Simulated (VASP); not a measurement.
# A VASP study of CaP2Ru2 (rev-vdW-DF2): structure first, properties next

How well does rev-vdW-DF2 reproduce what experiment finds for CaP2Ru2? The cell is relaxed first, and properties follow on it. The steps: full relaxation (rev-vdW-DF2), second relaxation, density, ELF and potential (rev-vdW-DF2), band structure (rev-vdW-DF2), total and projected DOS (rev-vdW-DF2) and optical spectrum (rev-vdW-DF2). The start is a computed cell from the Materials Project.

Method: rev-vdW-DF2; plane waves and PAW (Ca_sv, P, Ru_pv), in VASP 6.6.1.

The experiments to compare with:

“Construction of A-B hetero-layer intermetallic crystals: case studies of the 1144-phase TM-phosphides itAB(TM)4P4 (TM=Fe, Ru, Co, Ni” (2021, arxiv:2103.15344) reports for CaRu2P2, 122-type tetragonal, by powder XRD, GSAS refinement (polycrystalline precursor, almost phase pure): lattice constant a 4.044 ± 0.004 Å [precursor powder described as almost phase pure].

This is a report of a sequence of runs, with most program output left out.

## 1. The structure

Before any relaxation, the start is as follows. It takes space group I4/mmm (No. 139, tetragonal). The conventional cell has a = 4.047 Å, b = 4.047 Å, c = 9.927 Å, α = 90.00°, β = 90.00°, γ = 90.00°. Nearest to Ca lie 10 P at 3.16 to 3.62 Å and 8 Ru at 3.20 Å. Nearest to P lie 4 Ru at 2.32 Å and 5 P at 2.69 to 3.65 Å and 5 Ca at 3.16 to 3.62 Å. Ru has 4 P at 2.32 Å and 4 Ru at 2.86 Å and 4 Ca at 3.20 Å nearest. Farther neighbours are not listed.

## 2. Full relaxation (rev-vdW-DF2)

Properties are meant for the cell that this level of theory prefers, so cell and atoms are relaxed first (ISIF = 3) until forces and stress are small; EDIFFG sets the threshold. rev-vdW-DF2 revises the exchange of vdW-DF2 for solids. LUSE_VDW switches on a nonlocal correlation term for dispersion.

The input, INCAR:

```
SYSTEM = CaP2Ru2
PREC = Accurate
ENCUT = 400
EDIFF = 1E-06
NELM = 100
ISMEAR = 0
SIGMA = 0.05
LREAL = .FALSE.
ALGO = Normal
GGA = MK
AGGAC = 0
LUSE_VDW = .TRUE.
PARAM1 = 0.1234
PARAM2 = 0.711357
ZAB_VDW = -1.8867
LASPH = .TRUE.
NBANDS = 30
LORBIT = 11
LWAVE = .FALSE.
LCHARG = .FALSE.
KPAR = 4
IBRION = 2
NSW = 60
ISIF = 3
EDIFFG = -0.01
```

The input, POSCAR:

```
CaP2Ru2
1.0
   -4.0465953712      0.0000000000      0.0000000000
    0.0000000000      4.0465953712      0.0000000000
    2.0232976856     -2.0232976856     -4.9636705479
Ca P Ru
1 2 2
Direct
    0.0000000000      0.0000000000      0.0000000000
    0.3642886000      0.3642886000      0.7285772000
    0.6357114000      0.6357114000      0.2714228000
    0.7500000000      0.2500000000      0.5000000000
    0.2500000000      0.7500000000      0.5000000000
```

The input, KPOINTS:

```
Automatic mesh
0
Gamma
7 7 7
0 0 0
```

PAW data sets: Ca_sv, P and Ru_pv (PBE family, release 64).

Run with:

```sh
$ mpirun -np 4 vasp_std
```

Wall time 3.8 min (4 MPI ranks of Intel Xeon 6975P-C (Granite Rapids), shared host); peak memory 1.7 GiB.

The PAW data sets were made with PBE, which is usual practice but a small mismatch for other functionals. The run keeps the 16 symmetry operations of its start, so it cannot find a distortion of lower symmetry.

Relaxation path:

| step | energy less that of the first step (eV) | largest force (eV/Å) | pressure (GPa) | volume (Å³) |
| --- | --- | --- | --- | --- |
| 1 | 0.0000 | 0.4362 | 0.32 | 81.28 |
| 2 | -0.0117 | 0.0790 | -1.81 | 81.66 |
| 3 | -0.0117 | 0.0686 | -1.87 | 81.67 |
| 4 | -0.0204 | 0.0275 | -1.27 | 80.98 |
| 5 | -0.0260 | 0.0773 | 0.23 | 79.60 |
| 6 | -0.0263 | 0.0516 | -0.10 | 79.89 |
| 7 | -0.0263 | 0.0550 | -0.07 | 79.85 |
| 8 | -0.0266 | 0.0210 | 0.02 | 79.82 |
| 9 | -0.0267 | 0.0117 | 0.12 | 79.80 |
| 10 | -0.0267 | 0.0018 | -0.06 | 79.87 |

```
conventional cell, symmetrised  before  after  change
                         a (Å)   4.047  4.054  +0.2 %
                         b (Å)   4.047  4.054  +0.2 %
                         c (Å)   9.927  9.718  -2.1 %
              volume (Å³/atom)   16.26  15.97  -1.7 %
```

The atoms that moved most (Å, as changes of fractional coordinates times the final cell):

```
atom     dx     dy      dz  length
  P2  0.000  0.000  -0.047   0.047
  P3  0.000  0.000   0.047   0.047
```

Final coordinates:

```cif
data_structure
_symmetry_space_group_name_H-M 'P 1'
_symmetry_Int_Tables_number 1
_cell_length_a 4.0543
_cell_length_b 4.0543
_cell_length_c 5.6417
_cell_angle_alpha 111.058
_cell_angle_beta 111.058
_cell_angle_gamma 90.000
_cell_volume 79.87
loop_
_atom_site_label
_atom_site_type_symbol
_atom_site_fract_x
_atom_site_fract_y
_atom_site_fract_z
_atom_site_occupancy
Ca1 Ca 0.00000 0.00000 0.00000 1
P2 P 0.36909 0.36909 0.73818 1
P3 P 0.63091 0.63091 0.26182 1
Ru4 Ru 0.75000 0.25000 0.50000 1
Ru5 Ru 0.25000 0.75000 0.50000 1
```

This step gave:

```yaml
electrons: 48
bands: 30
irreducible_k_points: 40
symmetry_operations: 16
free_energy_toten: -26.15 eV
energy_at_zero_smearing: -26.15 eV
fermi_energy: 9.105 eV
pressure: -0.05583 GPa
metallic: yes
scf_cycles_over_all_ionic_steps: 72
```

It ends with a largest force of 0.002 eV/Å and a pressure of -0.06 GPa.

## 3. Second relaxation

The basis stayed that of the start cell while the cell moved. A rerun from the cell reached resets it; the error of the finite cutoff stays.

INCAR is that of step 2.

The input, POSCAR:

```
CaP2Ru2
1.0
   -4.0543119472      0.0000000000      0.0000000000
    0.0000000000      4.0543119472      0.0000000000
    2.0271559736     -2.0271559736     -4.8590505950
Ca P Ru
1 2 2
Direct
    0.0000000000      0.0000000000      0.0000000000
    0.3690915039      0.3690915039      0.7381830079
    0.6309084961      0.6309084961      0.2618169921
    0.7500000000      0.2500000000      0.5000000000
    0.2500000000      0.7500000000      0.5000000000
```

KPOINTS is that of step 2.

Run with:

```sh
$ mpirun -np 4 vasp_std
```

Elapsed: 79 s, on 4 MPI ranks; peak memory 1.7 GiB; 5.2 min of CPU time.

Little changed from the start: no atom moved by 0.005 Å and no cell edge by 0.1 %.

This step gave:

```
energy at zero smearing         : -26.14 eV
Fermi energy                    : 9.113 eV
pressure                        : 0.02040 GPa
SCF cycles over all ionic steps : 27
```

It ends with a largest force of 0.010 eV/Å and a pressure of 0.02 GPa. The volume moved by only 0.07 %, so the volume is settled.

## 4. Density, ELF and potential (rev-vdW-DF2)

The relaxed cell gets a fresh self-consistent run, on a basis set for its own volume, to fix the density and to check the remaining stress.

INCAR: that of step 3 with these lines changed.

```diff
@@ -19,7 +19,5 @@
 LWAVE = .FALSE.
-LCHARG = .FALSE.
-KPAR = 4
-IBRION = 2
-NSW = 60
-ISIF = 3
-EDIFFG = -0.01
+LCHARG = .TRUE.
+ISIF = 2
+LELF = .TRUE.
+LVHAR = .TRUE.
```

The input, POSCAR:

```
CaP2Ru2
1.0
   -4.0535391856      0.0000000000      0.0000000000
    0.0000000000      4.0535391856      0.0000000000
    2.0267695928     -2.0267695928     -4.8576881732
Ca P Ru
1 2 2
Direct
    0.0000000000      0.0000000000      0.0000000000
    0.3690945770      0.3690945770      0.7381891541
    0.6309054230      0.6309054230      0.2618108459
    0.7500000000      0.2500000000      0.5000000000
    0.2500000000      0.7500000000      0.5000000000
```

KPOINTS is that of step 3.

Run with:

```sh
$ mpirun -np 4 vasp_std
```

Wall time 17 s (4 MPI ranks); peak memory 0.99 GiB.

This step gave:

| Quantity | Value |
| --- | --- |
| SCF cycles | 14 |
| bands | 32 |
| pressure | 0.007854 GPa |

Valence electrons inside each PAW sphere by angular momentum. Sphere charges, by row:

```
atom  s (e)  p (e)  d (e)  tot (e)
 Ca1   2.04  5.852  0.306    8.198
  P2   1.02   1.42      0    2.441
  P3   1.02   1.42      0    2.441
 Ru4  0.334  6.294  6.251    12.88
 Ru5  0.334  6.294  6.251    12.88
```

Valence density in the ac plane of the conventional cell at fractional y = 0.000, with atoms of Ca and P and Ru within 0.2 Å of it. It is the smooth field of the valence electrons, not physical close to the nuclei.

Ten even steps from '_' (-0.2 e/Å³) to '@' (7.9 e/Å³), each cell a mean:
```
**++::________________..--**
::..____________________..::
____________________________
____________......__________
________..--++**==::________
________::**@@@@%%==..______
________::++%%@@##--..______
__..........----::........__
____..________________..____
____________________________
..__________________________
____________________________
____________________________
____________________________
____..______________________
____....__........____....__
__....__..--++**==::..__..__
________::**@@@@%%==..______
________..++%%@@##--..______
__________..----::..________
____________________________
..__________________________
==--..__________________::--
##**--________________..==##
```
Columns run along a (4.1 Å), rows up along c (9.7 Å), edges of the conventional cell, whose origin can differ from the input's. Atoms in or near the plane, at fractional coordinates: Ca at (0.00, 0.00), P at (0.00, 0.63), P at (0.00, 0.37), Ru at (0.50, 0.75), Ru at (0.50, 0.25).

ELF in the ac plane of the conventional cell at fractional y = 0.000, with atoms of Ca and P and Ru within 0.2 Å of it. It is the smooth field of the valence electrons, not physical close to the nuclei.

Values, 24 rows by 14 columns, each cell a mean:
```
0.60 0.68 0.70 0.41 0.09 0.07 0.12 0.14 0.10 0.06 0.17 0.58 0.72 0.65
0.67 0.62 0.44 0.16 0.10 0.18 0.26 0.27 0.23 0.14 0.09 0.27 0.54 0.66
0.19 0.14 0.09 0.13 0.22 0.27 0.28 0.28 0.28 0.26 0.18 0.10 0.11 0.17
0.08 0.10 0.16 0.23 0.26 0.29 0.32 0.33 0.31 0.28 0.25 0.20 0.13 0.09
0.19 0.21 0.23 0.24 0.32 0.41 0.41 0.37 0.42 0.39 0.28 0.23 0.22 0.20
0.38 0.37 0.31 0.27 0.39 0.39 0.13 0.04 0.24 0.43 0.32 0.28 0.34 0.38
0.58 0.59 0.52 0.37 0.38 0.41 0.23 0.15 0.32 0.42 0.35 0.43 0.57 0.59
0.45 0.60 0.71 0.58 0.38 0.37 0.41 0.41 0.39 0.36 0.44 0.66 0.69 0.53
0.23 0.47 0.72 0.73 0.51 0.34 0.29 0.28 0.30 0.39 0.62 0.76 0.64 0.35
0.49 0.61 0.73 0.73 0.57 0.40 0.31 0.30 0.34 0.46 0.65 0.75 0.69 0.54
0.80 0.77 0.70 0.58 0.41 0.29 0.24 0.23 0.25 0.33 0.48 0.64 0.74 0.79
0.74 0.67 0.53 0.34 0.20 0.14 0.11 0.10 0.12 0.16 0.25 0.42 0.59 0.71
0.79 0.73 0.60 0.43 0.27 0.19 0.15 0.14 0.16 0.21 0.33 0.51 0.66 0.76
0.73 0.74 0.74 0.66 0.50 0.36 0.29 0.28 0.31 0.41 0.58 0.70 0.74 0.73
0.31 0.51 0.72 0.74 0.57 0.38 0.30 0.29 0.32 0.45 0.66 0.76 0.65 0.41
0.29 0.52 0.73 0.68 0.44 0.33 0.32 0.33 0.32 0.35 0.55 0.74 0.67 0.40
0.55 0.64 0.66 0.48 0.37 0.41 0.40 0.37 0.41 0.39 0.39 0.58 0.67 0.60
0.52 0.51 0.42 0.31 0.39 0.39 0.12 0.04 0.24 0.43 0.34 0.35 0.47 0.52
0.29 0.29 0.26 0.25 0.37 0.42 0.24 0.15 0.33 0.43 0.31 0.25 0.28 0.29
0.14 0.17 0.21 0.24 0.29 0.36 0.41 0.41 0.40 0.33 0.26 0.23 0.19 0.15
0.06 0.07 0.11 0.20 0.25 0.27 0.28 0.28 0.28 0.27 0.24 0.16 0.09 0.06
0.42 0.33 0.18 0.10 0.17 0.26 0.29 0.30 0.28 0.23 0.13 0.11 0.24 0.38
0.69 0.70 0.60 0.26 0.08 0.12 0.20 0.22 0.17 0.09 0.11 0.42 0.67 0.70
0.53 0.65 0.72 0.47 0.10 0.05 0.09 0.10 0.07 0.05 0.22 0.63 0.71 0.59
```
Columns run along a (4.1 Å), rows up along c (9.7 Å), edges of the conventional cell, whose origin can differ from the input's. Atoms in or near the plane, at fractional coordinates: Ca at (0.00, 0.00), P at (0.00, 0.63), P at (0.00, 0.37), Ru at (0.50, 0.75), Ru at (0.50, 0.25).

Electrostatic potential energy in the ac plane of the conventional cell at fractional y = 0.000, with atoms of Ca and P and Ru within 0.2 Å of it. With pseudopotentials it is smooth inside the atoms' cores, unlike the true potential.

Ten even steps from '_' (-77 eV) to '@' (2 eV), each cell a mean:
```
++**##%%@@@@@@@@@@@@@@##**++
####%%@@@@@@@@@@@@@@@@%%####
%%@@@@@@@@@@@@@@@@@@@@@@@@%%
@@@@@@@@@@%%######%%@@@@@@@@
@@@@@@@@##++----==++%%@@@@@@
@@@@@@%%++--....::==##@@@@@@
##%%@@%%**--::..::==##@@%%%%
..--**%%%%**++==++##%%%%++..
____==%%@@@@%%%%@@@@@@##::__
__..++%%@@@@@@@@@@@@@@##--__
++##%%@@@@@@@@@@@@@@@@@@%%**
@@@@@@@@@@@@@@@@@@@@@@@@@@@@
%%%%@@@@@@@@@@@@@@@@@@@@@@%%
::==##@@@@@@@@@@@@@@@@%%**--
____==%%@@@@@@@@@@@@@@##::__
____==%%@@%%######%%@@##::__
--++##%%##++----==++%%%%##==
@@@@@@%%++--....::==##@@@@@@
@@@@@@@@**--::..::==##@@@@@@
@@@@@@@@%%**++==++##@@@@@@@@
@@@@@@@@@@@@%%%%@@@@@@@@@@@@
%%%%%%@@@@@@@@@@@@@@@@@@%%%%
****##%%@@@@@@@@@@@@@@%%##**
==++**%%@@@@@@@@@@@@%%##**++
```
Columns run along a (4.1 Å; values clipped at the 3rd and 97th percentile), rows up along c (9.7 Å), edges of the conventional cell, whose origin can differ from the input's. Atoms in or near the plane, at fractional coordinates: Ca at (0.00, 0.00), P at (0.00, 0.63), P at (0.00, 0.37), Ru at (0.50, 0.75), Ru at (0.50, 0.25).

In this run the pressure is 0.01 GPa, small enough to go on.

## 5. Band structure (rev-vdW-DF2)

Levels along the symmetry lines show where the bands peak and cross; KPOINTS_OPT computes them in the converged potential.

INCAR: that of step 4 with these lines changed.

```diff
@@ -16,8 +16,6 @@
 LASPH = .TRUE.
-NBANDS = 30
+NBANDS = 39
 LORBIT = 11
 LWAVE = .FALSE.
-LCHARG = .TRUE.
-ISIF = 2
-LELF = .TRUE.
-LVHAR = .TRUE.
+LCHARG = .FALSE.
+KPAR = 4
```

POSCAR is that of step 4.

KPOINTS is that of step 4.

The input, KPOINTS_OPT:

```
Line mode
16
Line-mode
Reciprocal
  0.00000000   0.00000000   0.00000000 GAMMA
 -0.50000000   0.50000000   0.00000000 X

 -0.50000000   0.50000000   0.00000000 X
 -0.41295988   0.58704012  -0.08704012 Y

 -0.41295988   0.58704012  -0.08704012 Y
  0.00000000   0.58704012  -0.29352006 S

  0.00000000   0.58704012  -0.29352006 S
  0.00000000   0.00000000   0.00000000 GAMMA

  0.00000000   0.00000000   0.00000000 GAMMA
  0.00000000   0.00000000   0.50000000 Z

  0.00000000   0.00000000   0.50000000 Z
  0.00000000   0.41295988   0.29352006 S1

  0.00000000   0.41295988   0.29352006 S1
  0.00000000   0.50000000   0.00000000 N

  0.00000000   0.50000000   0.00000000 N
 -0.50000000   0.50000000   0.25000000 P

 -0.50000000   0.50000000   0.25000000 P
 -0.41295988   0.41295988   0.50000000 Y1

 -0.41295988   0.41295988   0.50000000 Y1
  0.00000000   0.00000000   0.50000000 Z

 -0.50000000   0.50000000   0.00000000 X
 -0.50000000   0.50000000   0.25000000 P
```

Run with:

```sh
$ mpirun -np 4 vasp_std
```

Run time: 56 s. Hardware: 4 MPI ranks; peak memory 1.7 GiB.

Spin-orbit coupling is off here; it would split degenerate levels. The cell is typed on its shortest vectors, so the axes of tensors and the coordinates of k-points follow the printed cell and not the standard setting.

This step gave:

```yaml
bands: 39
pressure: 0.01309 GPa
```

The electronic bands at the labelled points (eV, zero at the Fermi level; # counts the bands kept):

| point | #9 | #10 | #11 | #12 | #13 | #14 | #15 | #16 |
| --- | --- | --- | --- | --- | --- | --- | --- | --- |
| Γ | -1.27 | -0.58 | -0.39 | -0.39 | 0.82 | 1.14 | 2.16 | 2.16 |
| 0.47 of the way | -1.78 | -1.54 | -1.24 | -1.13 | -0.06 | 1.09 | 1.48 | 3.79 |
| X | -2.59 | -1.50 | -1.10 | -1.04 | -0.77 | 1.04 | 1.19 | 1.49 |
| 0.53 of the way | -2.63 | -1.39 | -1.33 | -1.11 | -0.42 | 1.01 | 1.19 | 1.57 |
| Y | -2.71 | -1.59 | -1.13 | -1.13 | 0.01 | 0.96 | 1.20 | 1.73 |
| 0.53 of the way | -2.38 | -1.97 | -1.51 | -0.16 | 0.61 | 1.40 | 1.76 | 2.75 |
| S | -2.12 | -2.03 | -2.03 | 0.68 | 0.82 | 0.86 | 2.86 | 2.96 |
| 0.53 of the way | -1.58 | -1.58 | -1.35 | -0.76 | 0.35 | 1.34 | 1.62 | 3.03 |
| Γ | -1.27 | -0.58 | -0.39 | -0.39 | 0.82 | 1.14 | 2.16 | 2.16 |
| 0.47 of the way | -0.92 | -0.56 | -0.32 | -0.32 | 1.14 | 1.78 | 2.86 | 2.86 |
| Z | -0.55 | -0.17 | -0.17 | 0.24 | 1.14 | 1.96 | 2.79 | 3.36 |
| 0.47 of the way | -1.33 | -1.10 | -0.67 | 1.03 | 1.05 | 1.84 | 2.96 | 3.20 |
| S1 | -2.12 | -2.03 | -2.03 | 0.68 | 0.82 | 0.86 | 2.86 | 2.96 |
| 0.47 of the way | -2.31 | -2.25 | -1.91 | -0.13 | 0.81 | 1.39 | 2.74 | 2.85 |
| N | -2.43 | -2.43 | -1.63 | -0.69 | 0.75 | 2.05 | 2.25 | 3.01 |
| 0.47 of the way | -2.24 | -1.79 | -1.78 | -0.69 | 0.17 | 1.50 | 1.63 | 2.04 |
| P | -2.87 | -1.14 | -1.14 | -1.08 | -1.07 | 1.01 | 1.38 | 1.38 |
| 0.53 of the way | -2.68 | -1.34 | -1.33 | -1.10 | -0.52 | 1.02 | 1.25 | 1.52 |
| Y1 | -2.71 | -1.59 | -1.13 | -1.13 | 0.01 | 0.96 | 1.20 | 1.73 |
| 0.53 of the way | -2.05 | -1.38 | -1.06 | 1.07 | 1.19 | 1.59 | 2.65 | 3.00 |
| Z | -0.55 | -0.17 | -0.17 | 0.24 | 1.14 | 1.96 | 2.79 | 3.36 |
| jump to X | -2.59 | -1.50 | -1.10 | -1.04 | -0.77 | 1.04 | 1.19 | 1.49 |
| 0.53 of the way | -2.70 | -1.38 | -1.09 | -1.05 | -0.90 | 1.02 | 1.26 | 1.46 |
| P | -2.87 | -1.14 | -1.14 | -1.08 | -1.07 | 1.01 | 1.38 | 1.38 |

Of the projections kept (Ca, P, Ru), the largest for each band there; the rest of the weight can lie on other orbitals:

```
point       #9      #10      #11      #12      #13      #14      #15      #16
    Γ  Ru 1.00  Ru 1.00  Ru 0.82  Ru 0.82  Ca 0.77  Ru 1.00  Ru 0.69  Ru 0.69
    X  Ru 0.94  Ru 0.91  Ru 0.99  Ru 1.00  Ru 0.65   P 0.70  Ru 0.92  Ru 0.90
    Y  Ru 0.92  Ru 0.95  Ru 0.87  Ru 0.99  Ru 0.77  Ru 0.55  Ru 0.92  Ru 0.74
    S  Ru 0.99  Ru 0.99  Ru 0.94  Ru 0.77  Ru 0.73  Ru 0.73  Ru 0.45  Ca 0.48
    Γ  Ru 1.00  Ru 1.00  Ru 0.82  Ru 0.82  Ca 0.77  Ru 1.00  Ru 0.69  Ru 0.69
    Z  Ru 1.00  Ru 0.93  Ru 0.93   P 0.39  Ru 1.00  Ru 0.51  Ru 0.61  Ca 0.60
```

There is no gap at this level.

## 6. Total and projected DOS (rev-vdW-DF2)

A density of states needs more k-points than a total energy; ISMEAR = -5 takes tetrahedra, and LORBIT projects the states on the PAW spheres. The mesh is finer than in the run before.

INCAR: that of step 5 with these lines changed.

```diff
@@ -5,3 +5,3 @@
 NELM = 100
-ISMEAR = 0
+ISMEAR = -5
 SIGMA = 0.05
@@ -21 +21,2 @@
 KPAR = 4
+NEDOS = 2001
```

POSCAR is that of step 5.

The input, KPOINTS:

```
Automatic mesh
0
Gamma
11 11 11
0 0 0
```

Run with:

```sh
$ mpirun -np 4 vasp_std
```

Elapsed: 55 s, on 4 MPI ranks; peak memory 2.1 GiB; 3.6 min of CPU time.

With tetrahedra the forces and stress of a metal are not exact derivatives of the energy.

This step gave:

* irreducible k-points: 126
* Fermi energy: 9.124 eV
* pressure: 0.1124 GPa
* DOS at the Fermi level: 1.397 states/eV/cell

[end of part 1 of 2]

[Lines on the potential files, build, host, timing and source positions are cut from VASP's logs without a mark.]

[Logs are printed without paths, hosts, clocks, repeated set-up lines and the standing remarks that a program may print on its own settings, such as how far it seeks lower states.]

[Hosts, paths, dates, database ids (printed as entryN), source tags and the programs' standing remarks are cut or masked in the printed files.]

[A measured line is paired with the nearest computed mode of its activity, which favours agreement.]

[In band tables of VASP the shares of atoms and orbitals are scaled to a sum of 1 inside the atoms' spheres.]
